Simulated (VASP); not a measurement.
Wanted: the native input for a VASP 6.6.1 run.

* Task: single point
* Functional: PBE
* Potentials or basis: VASP PAW PBE potentials, release 64 (Ga_d, Sc_sv)
* Cutoff: 520 eV
* k mesh: 3 × 2 × 3
* Occupations: fermi-dirac, width 0.1 eV
* Spin: no spin polarisation
* Dipole correction: no
* Further INCAR settings: ALGO = Fast; EDIFF = 1e-07; NBANDS = 78

The structure of Sc4Ga7 (a cell with a defect) lies in POSCAR:

```
Sc4Ga7
1.0
   -2.1021852500      3.3584190000      4.0185251300
    8.4087420000      0.0000000000     -0.0000005200
    2.1021852500      3.3584190000     -4.0185251300
Ga Sc
7 4
Direct
    0.1729662598      0.0652258201      0.8665097555
    0.7884947965      0.3850049136      0.1410437751
    0.3887033327      0.4079810023      0.7240586544
    0.2062418992      0.5883162336      0.8801594700
    0.6301953952      0.5900885814      0.2826862316
    0.7731987164      0.9486417041      0.1431470404
    0.4045995344      0.9374831861      0.6679905742
    0.8095502040      0.2816769123      0.7027634769
    0.2151007840      0.2358619561      0.2943895447
    0.7960461645      0.7639407257      0.7076902663
    0.2062693667      0.7163701619      0.3050861253
```

These files were run (other wordings do the same):

INCAR

```
PREC = Accurate ; ENCUT = 520
EDIFF = 1E-7 ; ISMEAR = -1
SIGMA = 0.1 ; LREAL = False
LASPH = True ; NELM = 100
ALGO = Fast ; ISIF = 2
LWAVE = False ; LCHARG = False
GGA = PE ; NBANDS = 78
```

KPOINTS

```
Automatic mesh
0
Gamma
  3 2 3
```

Potentials or basis: VASP PAW PBE potentials, release 64 (Ga_d, Sc_sv).

Command:

```console
$ cat potpaw_PBE.64/Ga_d/POTCAR potpaw_PBE.64/Sc_sv/POTCAR > POTCAR
$ mpirun -np 1 vasp_std > vasp.out
```

Results of the run:

| Quantity | Value |
| --- | --- |
| Pressure | -4.7 GPa |
| Largest force | 0.025 eV/Å |
| Band gap on the k mesh | none (metal or under the smearing width) |

Caveat: the k mesh is coarse (spacing up to 0.42 Å⁻¹), so the values aren't converged.

Run time: 3.9 min on 1 thread of Intel(R) Xeon(R) 6975P-C (Granite Rapids) (shared host), peak memory 0.4 GiB.
